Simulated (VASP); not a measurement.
# Si (P6_3/mmc) in VASP: notebook

Si is run at these levels: PBEsol, PBE, r2SCAN+rVV10; tasks: single point.

Program: VASP 6.6.1. These are calculated values, not measurements. Logs are shortened: lines on timing, memory, paths and dates and some standing lists are left out, and cuts for length are marked.

## 1. The cell of the first run

It takes space group P6_3/mmc (No. 194, hexagonal). Conventional cell: a = 2.639 Å, b = 2.639 Å, c = 4.651 Å, α = 90.00°, β = 90.00°, γ = 120.00°. Within 3.5 Å of Si (site symmetry -6m2) lie 12 Si at 2.64 to 2.78 Å.

This isn't the form of Si at room conditions, which is diamond.

## 2. Single point, PBEsol

File INCAR:

```
SYSTEM = Si
  PREC = Accurate
  ENCUT = 520
  EDIFF = 1E-6
  ISMEAR = -1
  SIGMA = 0.15
  LREAL = .FALSE.
  LASPH = .TRUE.
  NELM = 80
  ALGO = Normal
  ISIF = 2
  LWAVE = .FALSE.
  LCHARG = .FALSE.
  GGA = PS
  NBANDS = 11
```

File KPOINTS:

```
Automatic mesh
0
G
  14 14 7
  0 0 0
```

File POSCAR:

```
Si
1.0
    2.6388179652      0.0000000000      0.0000000000
   -1.3194089826      2.2852833939      0.0000000000
    0.0000000000      0.0000000000      4.6514795663
Si
2
Direct
    0.3333333333      0.6666666667      0.2500000000
    0.6666666667      0.3333333333      0.7500000000
```

Potentials or basis: VASP PAW PBE potentials, release 64 (Si).

Started as:

```console
$ cat potpaw_PBE.64/Si/POTCAR > POTCAR
$ mpirun -np 1 vasp_std > vasp.out
```

OUTCAR:

```text
SYSTEM = Si
   PREC = Accurate
   ENCUT = 520
   EDIFF = 1E-6
   ISMEAR = -1
   LREAL = .FALSE.
   LASPH = .TRUE.
   NELM = 80
   ISIF = 2
   GGA = PS

 ion  position               nearest neighbor table
   1  0.333  0.667  0.250-   2 2.78   2 2.78   2 2.78   2 2.78   2 2.78   2 2.78
   2  0.667  0.333  0.750-   1 2.78   1 2.78   1 2.78   1 2.78   1 2.78   1 2.78

  LATTYP: Found a hexagonal cell.
 ALAT       =     2.6388179652
 C/A-ratio  =     1.7627133162

  Lattice vectors:

 A1 = (   2.6388179652,   0.0000000000,   0.0000000000)
 A2 = (  -1.3194089826,   2.2852833939,   0.0000000000)
 A3 = (   0.0000000000,   0.0000000000,   4.6514795663)

Analysis of symmetry for initial positions (statically):
=====================================================================
 Subroutine PRICEL returns:
 Original cell was already a primitive cell.

 Routine SETGRP: Setting up the symmetry group for a
 hexagonal supercell.

 Subroutine GETGRP returns: Found 24 space group operations
 (whereof 12 operations were pure point group operations)
 out of a pool of 24 trial point group operations.

The static configuration has the point symmetry D_3d.
 The point group associated with its full space group is D_6h.

Analysis of symmetry for dynamics (positions and initial velocities):
=====================================================================
 Subroutine PRICEL returns:
 Original cell was already a primitive cell.

 Routine SETGRP: Setting up the symmetry group for a
 hexagonal supercell.

 Subroutine GETGRP returns: Found 24 space group operations
 (whereof 12 operations were pure point group operations)
 out of a pool of 24 trial point group operations.

The dynamic configuration has the point symmetry D_3d.
 The point group associated with its full space group is D_6h.

 Subroutine INISYM returns: Found 24 space group operations
 (whereof 12 operations are pure point group operations),
 and found     1 'primitive' translations

----------------------------------------------------------------------------------------

                                     Primitive cell

  volume of cell :      28.0505

  direct lattice vectors                    reciprocal lattice vectors
     2.638817965  0.000000000  0.000000000     0.378957553  0.218791245  0.000000000
    -1.319408983  2.285283394  0.000000000     0.000000000  0.437582491  0.000000000
     0.000000000  0.000000000  4.651479566     0.000000000  0.000000000  0.214985358

  length of vectors
     2.638817965  2.638817965  4.651479566     0.437582491  0.437582491  0.214985358

  position of ions in fractional coordinates (direct lattice)
     0.333333333  0.666666667  0.250000000
     0.666666667  0.333333333  0.750000000

  ion indices of the primitive-cell ions
   primitive index   ion index
                 1           1
                 2           2

----------------------------------------------------------------------------------------

 KPOINTS: Automatic mesh

Automatic generation of k-mesh.
 Grid dimensions read from file:
 generate k-points for:   14   14    7

 Generating k-lattice:

  Cartesian coordinates                     Fractional coordinates (reciprocal lattice)
     0.027068397  0.015627946  0.000000000     0.071428571 -0.000000000  0.000000000
     0.000000000  0.031255892  0.000000000     0.000000000  0.071428571  0.000000000
     0.000000000  0.000000000  0.030712194     0.000000000  0.000000000  0.142857143

  Length of vectors
     0.031255892  0.031255892  0.030712194

  Shift w.r.t. Gamma in fractional coordinates (k-lattice)
     0.000000000  0.000000000  0.000000000

 Subroutine IBZKPT returns following result:
 ===========================================

 Found     96 irreducible k-points:

 Following reciprocal coordinates:
            Coordinates               Weight
  0.000000  0.000000  0.000000      1.000000
  0.071429 -0.000000  0.000000      6.000000
  0.142857  0.000000  0.000000      6.000000
  0.214286  0.000000  0.000000      6.000000
  0.285714 -0.000000  0.000000      6.000000
  0.357143 -0.000000  0.000000      6.000000
[... 16 lines left out ...]
  0.285714  0.285714  0.000000      6.000000
  0.357143  0.285714  0.000000      6.000000
 [... further k-points ...]
   k-points           NKPTS =     96   k-points in BZ     NKDIM =     96   number of bands    NBANDS=     11
   number of dos      NEDOS =    301   number of ions     NIONS =      2
   total plane-waves  NPLWV =  14400
   dimension x,y,z NGX =    20 NGY =   20 NGZ =   36
   dimension x,y,z NGXF=    40 NGYF=   40 NGZF=   72
   ions per type =               2
   NGX,Y,Z   is equivalent  to a cutoff of  12.60, 12.60, 12.87 a.u.
   NGXF,Y,Z  is equivalent  to a cutoff of  25.20, 25.20, 25.73 a.u.
 SYSTEM =  Si
   PREC   = accura    normal or accurate (medium, high low for compatibility)
   ISTART =      0    job   : 0-new  1-cont  2-samecut
   ICHARG =      2    charge: 1-file 2-atom 10-const
   ISPIN  =      1    spin polarized calculation?
   LNONCOLLINEAR =      F non collinear calculations
   LSORBIT =      F    spin-orbit coupling
   LASPH  =      T    aspherical Exc in radial PAW
   ENCUT  =  520.0 eV  38.22 Ry    6.18 a.u.   4.91  4.91  8.65*2*pi/ulx,y,z
   NELM   =     80;   NELMIN=  2; NELMDL= -5     # of ELM steps
   EDIFF  = 0.1E-05   stopping-criterion for ELM
   LREAL  =      F    real-space projection
   EDIFFG = 0.1E-04   stopping-criterion for IOM
   NSW    =      0    number of steps for IOM
   IBRION =     -1    ionic relax: 0-MD 1-quasi-New 2-CG
   NFREE  =      0    steps in history (QN), initial steepest desc. (CG)
   ISIF   =      2    stress and relaxation
   ISYM   =      2    0-nonsym 1-usesym 2-fastsym
   POTIM  = 0.5000    time-step for ionic-motion
   TEBEG  =    0.0;   TEEND  =   0.0 temperature during run
   PSTRESS=    0.0 pullay stress
   NELECT =       8.0000    total number of electrons
   NUPDOWN=      -1.0000    fix difference up-down
   EMIN   =  10.00;   EMAX   =-10.00  energy-range for DOS
   EFERMI =   0.00;   METHOD = LEGACY
   ISMEAR =    -1;   SIGMA  =   0.15  broadening in eV -4-tet -1-fermi 0-gaus
   EFERMI_NEDOS =   21; number of points for ismear=-14 and -15
   IALGO  =     38    algorithm
   IMIX   =      4    mixing-type and parameters
     AMIX     =   0.40;   BMIX     =  1.00
     AMIX_MAG =   1.60;   BMIX_MAG =  1.00
  volume/ion in A,a.u.               =      14.03        94.65
  Fermi-wavevector in a.u.,A,eV,Ry     =   1.077601  2.036370 15.799408  1.161224
  Thomas-Fermi vector in A             =   2.213517
   LORBIT       =      0    0 simple, 1 ext, 2 COOP (PROOUT), +10 PAW based schemes
   GGA     = PS    functional components
   LHFCALC =     F    Hartree Fock is set to
   AEXX    =    0.0000 exact exchange contribution
   IVDW    =     0    specifies the selected vdW correction
   LEPSILON=     F    determine dielectric tensor
   LRPA    =     F    only Hartree local field effects (RPA)
 non-spin polarized calculation
  energy-cutoff  :      520.00
  volume of cell :       28.05
 maximum number of plane-waves:       777
 NGX is ok and might be reduce to    20
   NGX =  9   NGY =  9   NGZ = 17

 number of electron       8.0000000 magnetization

 Free energy of the ion-electron system (eV)
  ---------------------------------------------------
  ext. energy  EPLUGINS =         0.00000000
  ---------------------------------------------------
  free energy    TOTEN  =       -10.77007844 eV

  energy without entropy =      -10.70973766  energy(sigma->0) =      -10.73990805

 E-fermi :  10.5447     XC(G=0): -11.3675

 val. band max:       10.4536993520   @ k =   0.5000   0.0000   0.0000
 cond. band min:      10.5460701213   @ k =   0.3571   0.1429   0.0000
 fundamental gap:      0.0923707693
 Fermi energy:        10.5446586050

 k-point     1 :       0.0000    0.0000    0.0000
  band No.  band energies     occupation
      1      -4.2201      2.00000
      2       1.7643      2.00000
      3       3.0617      2.00000
      4      20.0877      0.00000
      5      20.2487      0.00000
      6      20.2487      0.00000
      7      20.7223      0.00000
      8      21.3691      0.00000
      9      21.3691      0.00000
     10      24.5918      0.00000
     11      24.8107      0.00000

 k-point     2 :       0.0714   -0.0000    0.0000
  band No.  band energies     occupation
      1      -4.0780      2.00000
      2       1.9043      2.00000
      3       3.1965      2.00000
      4      18.1641      0.00000
      5      19.1451      0.00000
      6      20.1248      0.00000
      7      20.3363      0.00000
      8      22.0764      0.00000
      9      22.4776      0.00000
     10      22.9452      0.00000
     11      23.8778      0.00000

 k-point     3 :       0.1429    0.0000    0.0000
  band No.  band energies     occupation
      1      -3.6523      2.00000
      2       2.3233      2.00000
      3       3.6005      2.00000
      4      15.2115      0.00000
      5      17.8403      0.00000
      6      19.5240      0.00000
      7      20.0526      0.00000
      8      20.3294      0.00000
      9      22.1135      0.00000
     10      22.4755      0.00000
     11      23.1134      0.00000

 k-point     4 :       0.2143    0.0000    0.0000
  band No.  band energies     occupation
      1      -2.9450      2.00000
      2       3.0177      2.00000
      3       4.2727      2.00000
      4      12.2962      0.00002
      5      16.7473      0.00000
      6      17.5150      0.00000
      7      18.7968      0.00000
      8      18.8170      0.00000
      9      21.1706      0.00000
     10      21.9519      0.00000
     11      22.7129      0.00000
[... 239 lines left out ...]
 k-point    22 :       0.3571    0.2143    0.0000
  band No.  band energies     occupation
      1       2.6045      2.00000
      2       4.5586      2.00000
      3       8.1714      2.00000
      4       8.5967      2.00000
      5       9.4284      1.99883
      6      10.3877      1.48018
      7      11.6729      0.00108
      8      13.9304      0.00000
      9      15.8981      0.00000
     10      24.5334      0.00000
     11      26.2123      0.00000

 k-point    23 :       0.2857    0.2857    0.0000
  band No.  band energies     occupation
      1       2.4759      2.00000
      2       6.0707      2.00000
      3       6.5472      2.00000
      4       8.3536      2.00000
      5       9.3647      1.99923
      6      11.7941      0.00048
      7      12.2756      0.00002
      8      12.5230      0.00000
      9      14.7258      0.00000
     10      26.2276      0.00000
     11      26.9528      0.00000

 k-point    24 :       0.3571    0.2857    0.0000
  band No.  band energies     occupation
      1       4.0569      2.00000
      2       4.4446      2.00000
      3       6.2243      2.00000
      4       9.7312      1.99121
      5      10.3647      1.53696
      6      10.5543      0.96799
      7      11.4460      0.00490
      8      11.9538      0.00017
      9      14.2198      0.00000
     10      27.2771      0.00000
     11      27.3133      0.00000

 [... further k-points ...]
[... 5 lines left out ...]
  --------------------------------------------------------------------------------------
  -------------------------------------------------------------------------------------
  Total        0.0253945      0.0253945      0.0205607      0.0000000      0.0000000      0.0000000
  in kB        1.4504755      1.4504755      1.1743788      0.0000000      0.0000000      0.0000000
  external PRESSURE =       1.3584432 kB  Pullay stress =       0.0000000 kB

 VOLUME and BASIS-vectors are now :
 -----------------------------------------------------------------------------
  energy-cutoff  :      520.00
  volume of cell :       28.05
      direct lattice vectors                 reciprocal lattice vectors
     2.638817965  0.000000000  0.000000000     0.378957553  0.218791245  0.000000000
    -1.319408983  2.285283394  0.000000000     0.000000000  0.437582491  0.000000000
     0.000000000  0.000000000  4.651479566     0.000000000  0.000000000  0.214985358

 POSITION                                       TOTAL-FORCE (eV/Angst)
 -----------------------------------------------------------------------------------
     -0.00000      1.52352      1.16287        -0.000000      0.000000      0.000000
      1.31941      0.76176      3.48861         0.000000     -0.000000      0.000000
 -----------------------------------------------------------------------------------
    total drift:                               -0.000000      0.000000     -0.000000

  FREE ENERGIE OF THE ION-ELECTRON SYSTEM (eV)
  ---------------------------------------------------
  free  energy   TOTEN  =       -10.7700784398 eV

  energy  without entropy=      -10.7097376606  energy(sigma->0) =      -10.73990805
```

It took 17 s on 1 thread of Intel Xeon Platinum 8488C (Sapphire Rapids), shared host; peak memory 0.14 GiB.

What came out:

```
Free energy            : -10.7701 eV
Pressure               : 0.1 GPa
Band gap on the k mesh : zero (bands 4 and 5 overlap by 12.65 eV)
```

Levels at points of the mesh, in eV from the Fermi level:
```csv
k point,band 2,band 3,band 4,band 5,band 6,band 7
"(0.00, 0.00, 0.00)",-8.78,-7.48,9.54,9.70,9.70,10.18
"(0.50, 0.00, 0.00)",-7.68,-2.33,-1.83,-1.57,-0.09,4.24
```

Caveat: the PAW data sets were made with another functional, which shifts forces and pressure a little.

(Part 1 of 2 ends here.)
